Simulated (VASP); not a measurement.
# SiO₂, equation of state: which settings are enough?

SiO₂, P4_2/mnm (no. 136), 6 atoms in the cell. LAK; PAW potentials Si_GW, O_GW (PBE set). VASP 6.6.1.

Wanted: equilibrium volume within 0.125 %; bulk modulus within 1 %.

What the run is for: choice of potentials; Accuracy asked: tight; Volumes (times the given one): 0.91, 0.94, 0.97, 1, 1.03, 1.06, 1.09.

## Potentials and cutoff

| Potentials and cutoff | Equilibrium volume (Å³/atom) | Bulk modulus (GPa) | Time (s) |
|---|---|---|---|
| Si_GW O_GW, ENCUT 660 | 7.844 | 338.1 | 1594 |
| Si O_h, ENCUT 1220 | 7.851 | 331.7 | 2921 |
| Si O, ENCUT 640 | 7.857 | 332.2 | 1036 |

Chosen: Si_GW O_GW, ENCUT 660; no other choice that stays within the tolerance saves 30 % of the time.

The chosen settings are those of the reference run.

## The input

INCAR:
```
METAGGA = LAK ; ISMEAR = 0
SIGMA = 0.03 ; LWAVE = False
LCHARG = False ; ISIF = 2
NSW = 0 ; ENCUT = 660
PREC = Accurate ; LASPH = True
LREAL = False ; ALGO = Normal
EDIFF = 1E-7 ; NELM = 120
GGA_COMPAT = False ; EFERMI = MIDGAP
LMIXTAU = True
```

KPOINTS:
```
k-points
0
Gamma
  5 5 8
```

POSCAR.step1:
```
SiO2
1.0
    4.1021613444      0.0000000000      0.0000000000
    0.0000000000      4.1021613444      0.0000000000
    0.0000000000      0.0000000000      2.6101370086
Si O
2 4
Direct
    0.0000000000      0.0000000000      0.0000000000
    0.5000000000      0.5000000000      0.5000000000
    0.8068390000      0.1931610000      0.5000000000
    0.3068390000      0.3068390000      0.0000000000
    0.1931610000      0.8068390000      0.5000000000
    0.6931610000      0.6931610000      0.0000000000
```

POSCAR.step2:
```
SiO2
1.0
    4.1467535482      0.0000000000      0.0000000000
    0.0000000000      4.1467535482      0.0000000000
    0.0000000000      0.0000000000      2.6385102859
Si O
2 4
Direct
    0.0000000000      0.0000000000      0.0000000000
    0.5000000000      0.5000000000      0.5000000000
    0.8068390000      0.1931610000      0.5000000000
    0.3068390000      0.3068390000      0.0000000000
    0.1931610000      0.8068390000      0.5000000000
    0.6931610000      0.6931610000      0.0000000000
```

POSCAR.step3:
```
SiO2
1.0
    4.1904067935      0.0000000000      0.0000000000
    0.0000000000      4.1904067935      0.0000000000
    0.0000000000      0.0000000000      2.6662861195
Si O
2 4
Direct
    0.0000000000      0.0000000000      0.0000000000
    0.5000000000      0.5000000000      0.5000000000
    0.8068390000      0.1931610000      0.5000000000
    0.3068390000      0.3068390000      0.0000000000
    0.1931610000      0.8068390000      0.5000000000
    0.6931610000      0.6931610000      0.0000000000
```

POSCAR.step4:
```
SiO2
1.0
    4.2331690000      0.0000000000      0.0000000000
    0.0000000000      4.2331690000      0.0000000000
    0.0000000000      0.0000000000      2.6934950000
Si O
2 4
Direct
    0.0000000000      0.0000000000      0.0000000000
    0.5000000000      0.5000000000      0.5000000000
    0.8068390000      0.1931610000      0.5000000000
    0.3068390000      0.3068390000      0.0000000000
    0.1931610000      0.8068390000      0.5000000000
    0.6931610000      0.6931610000      0.0000000000
```

POSCAR.step5:
```
SiO2
1.0
    4.2750842903      0.0000000000      0.0000000000
    0.0000000000      4.2750842903      0.0000000000
    0.0000000000      0.0000000000      2.7201650018
Si O
2 4
Direct
    0.0000000000      0.0000000000      0.0000000000
    0.5000000000      0.5000000000      0.5000000000
    0.8068390000      0.1931610000      0.5000000000
    0.3068390000      0.3068390000      0.0000000000
    0.1931610000      0.8068390000      0.5000000000
    0.6931610000      0.6931610000      0.0000000000
```

POSCAR.step6:
```
SiO2
1.0
    4.3161933919      0.0000000000      0.0000000000
    0.0000000000      4.3161933919      0.0000000000
    0.0000000000      0.0000000000      2.7463220391
Si O
2 4
Direct
    0.0000000000      0.0000000000      0.0000000000
    0.5000000000      0.5000000000      0.5000000000
    0.8068390000      0.1931610000      0.5000000000
    0.3068390000      0.3068390000      0.0000000000
    0.1931610000      0.8068390000      0.5000000000
    0.6931610000      0.6931610000      0.0000000000
```

POSCAR.step7:
```
SiO2
1.0
    4.3565339861      0.0000000000      0.0000000000
    0.0000000000      4.3565339861      0.0000000000
    0.0000000000      0.0000000000      2.7719900880
Si O
2 4
Direct
    0.0000000000      0.0000000000      0.0000000000
    0.5000000000      0.5000000000      0.5000000000
    0.8068390000      0.1931610000      0.5000000000
    0.3068390000      0.3068390000      0.0000000000
    0.1931610000      0.8068390000      0.5000000000
    0.6931610000      0.6931610000      0.0000000000
```

Commands (each step's output is kept before the next begins):
```
cat potpaw_PBE.64/Si_GW/POTCAR potpaw_PBE.64/O_GW/POTCAR > POTCAR
cp POSCAR.step1 POSCAR
mpirun -np 1 vasp_std > vasp.out
cp POSCAR.step2 POSCAR
mpirun -np 1 vasp_std > vasp.out
cp POSCAR.step3 POSCAR
mpirun -np 1 vasp_std > vasp.out
cp POSCAR.step4 POSCAR
mpirun -np 1 vasp_std > vasp.out
cp POSCAR.step5 POSCAR
mpirun -np 1 vasp_std > vasp.out
cp POSCAR.step6 POSCAR
mpirun -np 1 vasp_std > vasp.out
cp POSCAR.step7 POSCAR
mpirun -np 1 vasp_std > vasp.out
```

Limits: Total energies under different potentials can't be compared; the cell and the gap can; every volume keeps the cell's shape and the atoms' fractional positions, so the modulus is that of a clamped cell, stiffer than the relaxed one, above all in layered crystals.

The chosen input took VASP 6.6.1 1594 s on 1 core (Intel Xeon Platinum 8259CL @ 2.50GHz (Skylake/Cascade Lake)), a shared host.
